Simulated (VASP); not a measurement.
# SrMg3 (P-6m2) in VASP: single point with PBEsol

Aim: the single point of SrMg3 with PBEsol.

Everything below comes from runs of VASP 6.6.1. Logs are shortened: lines on timing, memory, paths and dates and some standing lists are left out, and cuts for length are marked.

**1. The cell of the first run**

It takes space group P-6m2 (No. 187, hexagonal). The conventional cell has a = 3.629 Å, b = 3.629 Å, c = 12.111 Å, α = 90.00°, β = 90.00°, γ = 120.00°. Within 4.8 Å of Sr (site symmetry -6m2) lie 6 Sr at 3.63 Å and 6 Mg at 4.24 Å. Within 4.2 Å of Mg (site symmetry -6m2) lie 12 Mg at 3.16 to 3.63 Å. Within 4.3 Å of Mg (site symmetry 3m) lie 9 Mg at 3.16 to 3.63 Å and 3 Sr at 4.24 Å.

**2. Single point, PBEsol (strained)**

File INCAR:

```
PREC = Accurate ; ENCUT = 520
EDIFF = 1E-6 ; ISMEAR = 0
SIGMA = 0.1 ; LREAL = False
LASPH = True ; NELM = 100
ALGO = Normal ; ISIF = 2
LWAVE = False ; LCHARG = False
GGA = PS ; NBANDS = 16
```

File KPOINTS:

```
regular mesh
0
Gamma
  15 15 4
```

File POSCAR:

```
SrMg3
1.0
    3.6285999330      0.0000000000      0.0000000000
   -1.8142999665      3.1424597221      0.0000000000
    0.0000000000      0.0000000000     12.1109311485
Sr Mg
1 3
Direct
    0.6666666700      0.3333333300      0.5000000000
    0.6666666700      0.3333333300      0.0000000000
    0.0000000000      0.0000000000      0.1958695730
    0.0000000000      0.0000000000      0.8041304270
```

Potentials or basis: VASP PAW PBE potentials, release 64 (Sr_sv, Mg).

On the command line:

```console
> cat potpaw_PBE.64/Sr_sv/POTCAR potpaw_PBE.64/Mg/POTCAR > POTCAR
> mpirun -np 1 vasp_std > vasp.out
```

OUTCAR:

```text
PREC = Accurate
   ENCUT = 520
   EDIFF = 1E-6
   ISMEAR = 0
   LREAL = False
   LASPH = True
   NELM = 100
   ISIF = 2
   GGA = PS

 ion  position               nearest neighbor table
   1  0.667  0.333  0.500-   3 4.24   4 4.24   3 4.24   4 4.24   3 4.24   4 4.24
   2  0.667  0.333  0.000-   3 3.16   4 3.16   3 3.16   4 3.16   3 3.16   4 3.16
   3  0.000  0.000  0.196-   2 3.16   2 3.16   2 3.16   1 4.24   1 4.24   1 4.24
   4  0.000  0.000  0.804-   2 3.16   2 3.16   2 3.16   1 4.24   1 4.24   1 4.24

  LATTYP: Found a hexagonal cell.
 ALAT       =     3.6285999330
 C/A-ratio  =     3.3376319716

  Lattice vectors:

 A1 = (   3.6285999330,   0.0000000000,   0.0000000000)
 A2 = (  -1.8142999665,   3.1424597221,   0.0000000000)
 A3 = (   0.0000000000,   0.0000000000,  12.1109311485)

Analysis of symmetry for initial positions (statically):
=====================================================================
 Subroutine PRICEL returns:
 Original cell was already a primitive cell.

 Routine SETGRP: Setting up the symmetry group for a
 hexagonal supercell.

 Subroutine GETGRP returns: Found 12 space group operations
 (whereof 12 operations were pure point group operations)
 out of a pool of 24 trial point group operations.

The static configuration has the point symmetry D_3h.

Analysis of symmetry for dynamics (positions and initial velocities):
=====================================================================
 Subroutine PRICEL returns:
 Original cell was already a primitive cell.

 Routine SETGRP: Setting up the symmetry group for a
 hexagonal supercell.

 Subroutine GETGRP returns: Found 12 space group operations
 (whereof 12 operations were pure point group operations)
 out of a pool of 24 trial point group operations.

The dynamic configuration has the point symmetry D_3h.

 Subroutine INISYM returns: Found 12 space group operations
 (whereof 12 operations are pure point group operations),
 and found     1 'primitive' translations

----------------------------------------------------------------------------------------

                                     Primitive cell

  volume of cell :     138.0977

  direct lattice vectors                    reciprocal lattice vectors
     3.628599933  0.000000000  0.000000000     0.275588386  0.159111029  0.000000000
    -1.814299966  3.142459722  0.000000000     0.000000000  0.318222058  0.000000000
     0.000000000  0.000000000 12.110931149     0.000000000  0.000000000  0.082570034

  length of vectors
     3.628599933  3.628599933 12.110931149     0.318222058  0.318222058  0.082570034

  position of ions in fractional coordinates (direct lattice)
     0.666666670  0.333333330  0.500000000
     0.666666670  0.333333330  0.000000000
     0.000000000  0.000000000  0.195869573
     0.000000000  0.000000000  0.804130427

  ion indices of the primitive-cell ions
   primitive index   ion index
                 1           1
                 2           2
                 3           3
                 4           4

----------------------------------------------------------------------------------------

 KPOINTS: regular mesh

Automatic generation of k-mesh.
 Grid dimensions read from file:
 generate k-points for:   15   15    4

 Generating k-lattice:

  Cartesian coordinates                     Fractional coordinates (reciprocal lattice)
     0.018372559  0.010607402  0.000000000     0.066666667 -0.000000000  0.000000000
     0.000000000  0.021214804  0.000000000     0.000000000  0.066666667  0.000000000
     0.000000000  0.000000000  0.020642509     0.000000000  0.000000000  0.250000000

  Length of vectors
     0.021214804  0.021214804  0.020642509

  Shift w.r.t. Gamma in fractional coordinates (k-lattice)
     0.000000000  0.000000000  0.000000000

 Subroutine IBZKPT returns following result:
 ===========================================

 Found     81 irreducible k-points:

 Following reciprocal coordinates:
            Coordinates               Weight
  0.000000  0.000000  0.000000      1.000000
  0.066667  0.000000  0.000000      6.000000
  0.133333  0.000000  0.000000      6.000000
  0.200000  0.000000  0.000000      6.000000
  0.266667  0.000000  0.000000      6.000000
  0.333333  0.000000  0.000000      6.000000
[... 16 lines left out ...]
  0.333333  0.200000  0.000000     12.000000
  0.400000  0.200000  0.000000      6.000000
 [... further k-points ...]
   k-points           NKPTS =     81   k-points in BZ     NKDIM =     81   number of bands    NBANDS=     16
   number of dos      NEDOS =    301   number of ions     NIONS =      4
   total plane-waves  NPLWV =  70560
   dimension x,y,z NGX =    28 NGY =   28 NGZ =   90
   dimension x,y,z NGXF=    56 NGYF=   56 NGZF=  180
   ions per type =               1   3
   NGX,Y,Z   is equivalent  to a cutoff of  12.83, 12.83, 12.35 a.u.
   NGXF,Y,Z  is equivalent  to a cutoff of  25.66, 25.66, 24.71 a.u.
 SYSTEM =  unknown system
   PREC   = accura    normal or accurate (medium, high low for compatibility)
   ISTART =      0    job   : 0-new  1-cont  2-samecut
   ICHARG =      2    charge: 1-file 2-atom 10-const
   ISPIN  =      1    spin polarized calculation?
   LNONCOLLINEAR =      F non collinear calculations
   LSORBIT =      F    spin-orbit coupling
   LASPH  =      T    aspherical Exc in radial PAW
   ENCUT  =  520.0 eV  38.22 Ry    6.18 a.u.   6.75  6.75 22.52*2*pi/ulx,y,z
   NELM   =    100;   NELMIN=  2; NELMDL= -5     # of ELM steps
   EDIFF  = 0.1E-05   stopping-criterion for ELM
   LREAL  =      F    real-space projection
   EDIFFG = 0.1E-04   stopping-criterion for IOM
   NSW    =      0    number of steps for IOM
   IBRION =     -1    ionic relax: 0-MD 1-quasi-New 2-CG
   NFREE  =      0    steps in history (QN), initial steepest desc. (CG)
   ISIF   =      2    stress and relaxation
   ISYM   =      2    0-nonsym 1-usesym 2-fastsym
   POTIM  = 0.5000    time-step for ionic-motion
   TEBEG  =    0.0;   TEEND  =   0.0 temperature during run
   PSTRESS=    0.0 pullay stress
   NELECT =      16.0000    total number of electrons
   NUPDOWN=      -1.0000    fix difference up-down
   EMIN   =  10.00;   EMAX   =-10.00  energy-range for DOS
   EFERMI =   0.00;   METHOD = LEGACY
   ISMEAR =     0;   SIGMA  =   0.10  broadening in eV -4-tet -1-fermi 0-gaus
   EFERMI_NEDOS =   21; number of points for ismear=-14 and -15
   IALGO  =     38    algorithm
   IMIX   =      4    mixing-type and parameters
     AMIX     =   0.40;   BMIX     =  1.00
     AMIX_MAG =   1.60;   BMIX_MAG =  1.00
  volume/ion in A,a.u.               =      34.52       232.98
  Fermi-wavevector in a.u.,A,eV,Ry     =   0.798092  1.508174  8.666232  0.636950
  Thomas-Fermi vector in A             =   1.904935
   LORBIT       =      0    0 simple, 1 ext, 2 COOP (PROOUT), +10 PAW based schemes
   GGA     = PS    functional components
   LHFCALC =     F    Hartree Fock is set to
   AEXX    =    0.0000 exact exchange contribution
   IVDW    =     0    specifies the selected vdW correction
   LEPSILON=     F    determine dielectric tensor
   LRPA    =     F    only Hartree local field effects (RPA)
 non-spin polarized calculation
 Gauss-broadening in eV      SIGMA  =   0.10
  energy-cutoff  :      520.00
  volume of cell :      138.10
 maximum number of plane-waves:      3742
 NGX is ok and might be reduce to    28
   NGX = 13   NGY = 13   NGZ = 45

 number of electron      16.0000000 magnetization

 Free energy of the ion-electron system (eV)
  ---------------------------------------------------
  ext. energy  EPLUGINS =         0.00000000
  ---------------------------------------------------
  free energy    TOTEN  =        -5.94764097 eV

  energy without entropy =       -5.93455908  energy(sigma->0) =       -5.94110003

 E-fermi :   1.4664     XC(G=0):  -7.7422

 val. band max:        1.4593730370   @ k =   0.4667   0.0667   0.5000
 cond. band min:       1.4763166875   @ k =   0.4000   0.1333   0.2500
 fundamental gap:      0.0169436504
 Fermi energy:         1.4663958179

 k-point     1 :       0.0000    0.0000    0.0000
  band No.  band energies     occupation
      1     -34.7055      2.00000
      2     -16.7153      2.00000
      3     -16.4123      2.00000
      4     -16.4123      2.00000
      5      -4.3245      2.00000
      6      -2.8746      2.00000
[... 8 lines left out ...]
     15       6.8630      0.00000
     16       8.1683      0.00000

 k-point     2 :       0.0667    0.0000    0.0000
  band No.  band energies     occupation
      1     -34.7021      2.00000
      2     -16.7104      2.00000
      3     -16.4452      2.00000
      4     -16.4194      2.00000
      5      -4.2567      2.00000
      6      -2.8091      2.00000
[... 8 lines left out ...]
     15       7.0095      0.00000
     16       7.9747      0.00000

 k-point     3 :       0.1333    0.0000    0.0000
  band No.  band energies     occupation
      1     -34.6927      2.00000
      2     -16.6965      2.00000
      3     -16.5368      2.00000
      4     -16.4395      2.00000
      5      -4.0537      2.00000
      6      -2.6129      2.00000
[... 8 lines left out ...]
     15       6.6409      0.00000
     16       7.2143      0.00000

 k-point     4 :       0.2000    0.0000    0.0000
  band No.  band energies     occupation
      1     -34.6789      2.00000
      2     -16.6760      2.00000
      3     -16.6686      2.00000
      4     -16.4689      2.00000
      5      -3.7166      2.00000
      6      -2.2872      2.00000
[... 8 lines left out ...]
     15       6.4208      0.00000
     16       6.4791      0.00000
[... 324 lines left out ...]
 k-point    22 :       0.2667    0.2000    0.0000
  band No.  band energies     occupation
      1     -34.6323      2.00000
      2     -16.9836      2.00000
      3     -16.6731      2.00000
      4     -16.6072      2.00000
      5      -1.8530      2.00000
      6      -0.4940      2.00000
[... 8 lines left out ...]
     15       4.8109      0.00000
     16       4.8896      0.00000

 k-point    23 :       0.3333    0.2000    0.0000
  band No.  band energies     occupation
      1     -34.6246      2.00000
      2     -17.0230      2.00000
      3     -16.7178      2.00000
      4     -16.5957      2.00000
      5      -1.0705      2.00000
      6       0.2513      2.00000
[... 8 lines left out ...]
     15       4.4833      0.00000
     16       4.7511      0.00000

 k-point    24 :       0.4000    0.2000    0.0000
  band No.  band energies     occupation
      1     -34.6218      2.00000
      2     -17.0362      2.00000
      3     -16.7342      2.00000
      4     -16.5916      2.00000
      5      -0.3120      2.00000
      6       0.0223      2.00000
[... 8 lines left out ...]
     15       4.5065      0.00000
     16       4.6787      0.00000

 [... further k-points ...]

------------------------ aborting loop because EDIFF is reached ----------------------------------------

  FORCE on cell =-STRESS in cart. coord.  units (eV):
  Direction    XX          YY          ZZ          XY          YZ          ZX
  --------------------------------------------------------------------------------------
  -------------------------------------------------------------------------------------
  Total       -1.3024098     -1.3024098     -3.0081491      0.0000000      0.0000000      0.0000000
  in kB      -15.1102588    -15.1102588    -34.8998531      0.0000000      0.0000000      0.0000000
  external PRESSURE =     -21.7067902 kB  Pullay stress =       0.0000000 kB

 VOLUME and BASIS-vectors are now :
 -----------------------------------------------------------------------------
  energy-cutoff  :      520.00
  volume of cell :      138.10
      direct lattice vectors                 reciprocal lattice vectors
     3.628599933  0.000000000  0.000000000     0.275588386  0.159111029  0.000000000
    -1.814299966  3.142459722  0.000000000     0.000000000  0.318222058  0.000000000
     0.000000000  0.000000000 12.110931149     0.000000000  0.000000000  0.082570034

 POSITION                                       TOTAL-FORCE (eV/Angst)
 -----------------------------------------------------------------------------------
      1.81430      1.04749      6.05547        -0.000000     -0.000000     -0.000000
      1.81430      1.04749      0.00000         0.000000      0.000000     -0.000000
      0.00000      0.00000      2.37216         0.000000     -0.000000      0.432086
      0.00000      0.00000      9.73877         0.000000     -0.000000     -0.432086
 -----------------------------------------------------------------------------------
    total drift:                               -0.000014      0.000008      0.000000

  FREE ENERGIE OF THE ION-ELECTRON SYSTEM (eV)
  ---------------------------------------------------
  free  energy   TOTEN  =        -5.9476409743 eV

  energy  without entropy=       -5.9345590803  energy(sigma->0) =       -5.94110003
```

Wall time 2 min (1 thread of AMD EPYC 9R45 (Zen 5), shared host); peak memory 0.34 GiB.

What came out:

| Property | Result |
| --- | --- |
| Free energy | -5.9476 eV |
| Pressure | -2.2 GPa |
| Largest force | 0.432 eV/Å |
| Band gap on the k mesh | zero (bands 8 and 9 overlap by 1.14 eV) |

Forces in eV/Å, atoms in the order of the input:
```
Sr   0.000  0.000  0.000
Mg   0.000  0.000  0.000
Mg   0.000  0.000  0.432
Mg   0.000  0.000 -0.432
```

Levels at points of the mesh, in eV from the Fermi level:
```csv
k point,band 5,band 6,band 7,band 8,band 9,band 10,band 11,band 12
"(0.00, 0.00, 0.00)",-5.79,-4.34,-3.40,-1.32,-0.62,2.13,2.96,2.96
"(0.00, 0.00, 0.50)",-5.77,-4.53,-2.70,-2.37,0.09,1.94,2.96,2.96
```

Caveat: the cell differs from its parent crystal (strained); the PAW data sets were made with another functional, which shifts forces and pressure a little.
